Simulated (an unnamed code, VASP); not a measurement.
# RbBr in two plane-wave programs, part 2 of 2

One calculation is typed for both programs; each brings its own data sets and cutoff. How far apart do they land? The cell is taken from a series of VASP runs on this material, whose earlier steps may have relaxed, scaled or displaced it; both programs get it as it stands.

VASP 6.6.1 and the unnamed code.

So far: The structure; VASP: relaxation of cell and atoms, r2SCAN with rVV10.

## Step 3: unnamed code: relaxation of cell and atoms, r2SCAN with rVV10

Level of this step: the unnamed code beside VASP: Kohn-Sham DFT, plane waves, r2SCAN with rVV10 (unnamed code).

The unnamed code runs on its default PAW (the set named soft_2) files.

The same cell, functional, mesh and smearing now go to the unnamed code, which takes its cutoff from its data sets.

Input file input.yaml:

```yaml
crystal:
  lattice:
    - [0.0, 3.4279667368, 3.4279667368]
    - [3.4279667368, 0.0, 3.4279667368]
    - [3.4279667368, 3.4279667368, 0.0]
  atoms:
    - { symbol: Rb, position: [0.0, 0.0, 0.0] }
    - { symbol: Br, position: [0.5, 0.5, 0.5] }
hamiltonian:
  xc: r2scan
  pseudopotentials: { kind: paw }
  dispersion: rvv10
kpoints:
  mp_grid: { grid: [6, 6, 6] }
scf:
  occupations: { method: gaussian, width: 0.03 }
relax:
  f_tol: 0.01
  max_steps: 60
  cell: { stress_tol: 0.05 }
output:
  forces: true
  stress: true
  write_density: true
  write_potential: true
  elf: true
  volumetric_format: npy
```

Launch:

```sh
dft run input.yaml --threads 4 --pin off --max-ram 9216MiB --backend cpu --events-out ev --progress --plain --runs-dir out
```

Numbers of over 12 decimals in the logs are rounded to 6 here.

The program printed:

```text
Engine: dft, x86_64-unknown-linux-gnu
Pseudopotentials: kind: paw
Pseudopotential: Rb, paw, valence charge 9, recommended cutoff 500 eV (meta_gga), Rb.paw
Pseudopotential: Br, paw, valence charge 7, recommended cutoff 500 eV (meta_gga), Br.paw
Functional definition: r2SCAN+rVV10
  parameter k0 = 0.174
  parameter k1 = 0.065
  parameter a1 = 4.9479
  exchange = r2scan_x(k0 = k0, k1 = k1, a1 = a1)
  correlation = r2scan_c + rvv10(11.95, 0.0093)
Crystal: 2 atoms, lattice volume = 80.564 Å³
Basis set: ecut = 500 eV, 2085 PW (Γ), exchange–correlation on 160×160×160 points (64 copies of the dense FFT grid, shifted against one another)
Bands: 12, of which v1, the nominal top of the filled ones, is band 8 counted from 1 (7 counted from 0)
Symmetry: 48 space group operations
Space group: Fm-3m (ITA 225), of the structure as read, at distance tolerance 4.3e-5 Å
k-points: 16 of 216
Non-local potential: Rb, projectors of the file, l = 0: 3, l = 1: 2, l = 2: 2
Non-local potential: Br, projectors of the file, l = 0: 2, l = 1: 2, l = 2: 2
PAW form: soft (Blöchl's): semilocal exchange-correlation on the pseudo side does not see the compensation charge
rVV10 density: all electrons in the spheres
PAW frozen core: Rb, regenerated for the run's functional (the file was generated under x = pbe(κ = 0.804, μ = 0.219515), c = pbe(β = 0.066725))
PAW frozen core: Br, regenerated for the run's functional (the file was generated under x = pbe(κ = 0.804, μ = 0.219515), c = pbe(β = 0.066725))
PAW one-centre angular grid: Rb, 302 points (default); XC on 160 Gauss nodes
PAW one-centre angular grid: Br, 302 points (default); XC on 160 Gauss nodes
Initial density: superposition of atomic densities (neutral atoms: chi_scale 0, normalization atom), corrected by the library's trained network
Initial wavefunctions: pseudopotential atomic-orbital guess
Functional: x = r2scan, c = r2scan + rvv10(b = 11.95, C = 0.0093); τ floored in thin density (d = 2e-4 eV/Å³)
SCF iter   1: F=—  HF=-6071.900877 eV  |F-HF|=—  |Δ(HF+E_count)|=         —  Δρ=2.45e-3  dr2=1.75e-3  dr2_τ=2.33e-3  ethr=1.77e-3  ⟨swp⟩=8.1  Hψ=1419  notcnv=0
preconditioner: auto → none  [insulator: Δε(μ)=4.917 eV  Ē_g=14.101 eV  σ=0.030 eV  W_gap=1.00  n_scr=14 (ndim 8)  ℏωp=15.5 eV  f_vac=0.072  D(μ)=0.00/eV (n_scr^D=0)  ε∞_Penn≈2.2]
SCF iter   2: F=—  HF=-6071.917387 eV  |F-HF|=—  |Δ(HF+E_count)|=   1.65e-2  Δρ=1.33e-3  dr2=3.94e-4  dr2_τ=8.18e-5  ethr=1.10e-5  ⟨swp⟩=3.2  Hψ=591  notcnv=0
SCF iter   3: F=—  HF=-6071.917562 eV  |F-HF|=—  |Δ(HF+E_count)|=   1.76e-4  Δρ=1.33e-4  dr2=9.64e-6  dr2_τ=3.90e-6  ethr=2.46e-6  ⟨swp⟩=2.0  Hψ=350  notcnv=0
SCF iter   4: F=—  HF=-6071.917575 eV  |F-HF|=—  |Δ(HF+E_count)|=   1.26e-5  Δρ=5.51e-5  dr2=3.44e-6  dr2_τ=5.19e-7  ethr=6.03e-8  ⟨swp⟩=2.0  Hψ=309  notcnv=0
iter 5 did not close the SCF: its close was put off for the readings that it lacked (scf_convergence_deferred on its scf_iter line)
SCF iter   5: F=-6071.917574 eV  HF=-6071.917574 eV  |F-HF|=4.30e-8  |Δ(HF+E_count)|=   1.03e-6  Δρ=1.18e-5  dr2=6.95e-8  dr2_τ=3.97e-8  ethr=2.15e-8  ⟨swp⟩=2.0  Hψ=276  notcnv=0
SCF iter   6: F=-6071.917574 eV  HF=-6071.917574 eV  |F-HF|=5.80e-9  |Δ(HF+E_count)|=   5.35e-8  Δρ=4.46e-6  dr2=8.61e-9  dr2_τ=4.00e-9  ethr=4.34e-10  ⟨swp⟩=7.0  Hψ=1322  notcnv=0
SCF 1 converged in 6 iterations: F = -6071.917574 eV  dr2 = 8.61e-9
  greatest PAW one-centre occupation: 0.973 electrons in one spin orbital (limit 2), on the Rb atom at site 0 (counted from 0), in its partial waves of l = 0
relax step   1: F+E_penalty+E_count = -6071.91757412 eV  Δ(F+E_penalty+E_count) = +0.000e0 eV  max|allowed force component| = 1.065e-29 eV/Å  Δτ_max = 0.0000 Å  P = -0.063 GPa  Ω = 80.564 Å³  (6 SCF iters, dr2 threshold 1.00e-7 eV, accepted)
[...]
relax step   2: F+E_penalty+E_count = -6071.91764492 eV  Δ(F+E_penalty+E_count) = -7.080e-5 eV  max|allowed force component| = 7.626e-30 eV/Å  Δτ_max = 0.0000 Å  P = -0.032 GPa  Ω = 80.402 Å³  energy of the carried Pulay correction = +2.249e-5 eV  (4 SCF iters, dr2 threshold 1.01e-8 eV, accepted)
[...]
relax step   3: F+E_penalty+E_count = -6071.91760708 eV  Δ(F+E_penalty+E_count) = +3.784e-5 eV  max|allowed force component| = 2.656e-29 eV/Å  Δτ_max = 0.0000 Å  P = -0.032 GPa  Ω = 80.402 Å³  stress off target by 3.22e-2 GPa  SCF on the basis re-selected at this cell (its energy is not comparable with the rows above)  (4 SCF iters)
basis re-selected at this cell: Δ(F+E_penalty+E_count) = +3.784e-5 eV, ΔP = -0.000 GPa vs the last step (what re-selecting the basis moved, of the pressure what is left beyond the Pulay correction that the steps carried, after the strain that the cell walked since its last selection, with what the two solves' SCF thresholds leave and, on support functions, any second-order correction that the steps lacked; it is no m [...]
SCF converged after 4 iterations
Free energy (F): -6071.917607 eV
Harris-Foulkes:  -6071.917607 eV  (|F-HF|=1.27e-11)
Internal energy: -6071.917607 eV  (E = F + TS)
E sigma→0 (E₀):  -6071.917607 eV
Fermi energy:    3.234538 eV
--- Per-component energies (eV) ---
  E_band       = -117.184287
  E_kinetic    = 328.049265
  E_local      = -798.216315  (includes V_loc(G=0)·N_el)
  E_nonlocal   = 241.893392
  E_hartree    = 205.902049
  E_xc         = -373.694157
  E_vxc        = -266.825612  (∫ρ·V_xc dr)
  E_paw        = -4904.907482  (= ΣΔE_a)
  E_vpaw       = -48.068646  (= ΣTr[D̂ρ^β])
  E_aug_tail   = -0.000000  (compensation charges beyond the density's cutoff)
  E_vtau       = 14.179548  (kinetic-family band-sum trace: ∫τ·v_τ [+ j·A + Jᵃ·Aᵃ] dr)
  E_ewald      = -770.639238
  E_core_change = -0.305121  (= ΣΔE_core)
  E_smearing   = -0.000000  (= −TS)
  E_closure    = -0.000000  (closes the sum)
  Σ components = -6071.917607   (vs F -6071.917607, Δ=0.00e0)
--- Forces (eV/Å), atoms counted from 1 ---
  atom   1  Rb    -0.00000000     0.00000000    -0.00000000
  atom   2  Br     0.00000000    -0.00000000    -0.00000000
  max |Σ_I F_I| component: 4.79e-29 eV/Å
--- Stress (GPa, compression-positive) ---
       -0.032190      -0.000000      -0.000000
       -0.000000      -0.032190      -0.000000
       -0.000000       0.000000      -0.032190
  P = ⅓ Tr σ = -0.0322 GPa (-0.322 kbar)
--- Band table (eV; the first three rows and the last of 16) ---
  k-point 0: bands = [... 4 lower, -7.8621, 0.8050, 0.8050, 0.8050, 5.6639, 8.6289, 8.6289, 8.6289]
  k-point 1: bands = [... 4 lower, -7.8485, 0.5059, 0.7118, 0.7118, 6.3023, 8.4188, 8.9714, 8.9714]
  k-point 2: bands = [... 4 lower, -7.8217, 0.0215, 0.5367, 0.5367, 7.5043, 8.5461, 9.9290, 9.9290]
  k-point 15: bands = [... 4 lower, -7.8644, 0.3742, 0.3962, 0.5348, 7.4876, 9.1990, 9.4565, 10.5865]
--- Relaxed structure (2 steps of the walk, 2 accepted, 1 SCFs on fresh bases) ---
  F+E_penalty+E_count = -6071.91760708 eV   max|allowed force component| = 2.656e-29 eV/Å   (the final SCF, on the basis selected at the relaxed cell)
  cell:  # Å, volume = 80.4017 Å³
    - [0, 3.425667, 3.425667]
    - [3.425667, 0, 3.425667]
    - [3.425667, 3.425667, 0]
  atoms:
    - { symbol: Rb, position: [0, 0, 0] }
    - { symbol: Br, position: [0.500000, 0.500000, 0.500000] }
```

The job ended after 5.3 s (4 threads of INTEL XEON PLATINUM 8581C at 2.10GHz (Emerald Rapids), shared host; peak memory 0.69 GiB).

## Step 4: Differences

Known differences besides the potentials themselves: VASP keeps PBE cores, the unnamed code makes them for the functional; both relaxations stop at a tolerance, which leaves soft axes loose, and VASP keeps its plane-wave basis; the cutoff is 500 eV in the unnamed code and 450 eV in VASP; the unnamed code adds a Pulay correction to the stress that steers its cell, VASP none. Total energies have different zeros and are not compared.

Compared:

```tsv
quantity	unnamed code	VASP	difference
volume (Å³)	80.40	80.56	-0.20 %
edge a after relaxation, in the typed setting (Å)	4.845	4.848	-0.07 %
```

The walks stopped with -0.03 GPa left in the unnamed code and 0.00 GPa in VASP; each walk ends within a tolerance, so the volume difference is uncertain by about these residues over the bulk modulus, most in soft cells.

## Step 5: Summary of results

```yaml
difference_in_volume_relaxation_of_cell_and_atoms_r2scan_with_rvv10: -0.20 %
```

**Reading.** The difference in volume is -0.20 % (relaxation of cell and atoms, r2SCAN with rVV10), within the 1.2 % picked in this series as the mark of a large difference, as far as the stopping tolerances let one tell. 1 further run of this series is not shown here. Such differences can come from data sets, numerical settings and the points named under the comparisons, not from the functional's error against experiment.

[Lines on the potential files, build, host, timing and source positions are cut from VASP's logs without a mark.]

[Logs are printed without paths, hosts, clocks, repeated set-up lines and the standing remarks that a program may print on its own settings, such as how far it seeks lower states.]

[Hosts, paths, dates, database ids (printed as entryN), source tags and the programs' standing remarks are cut or masked in the printed files.]
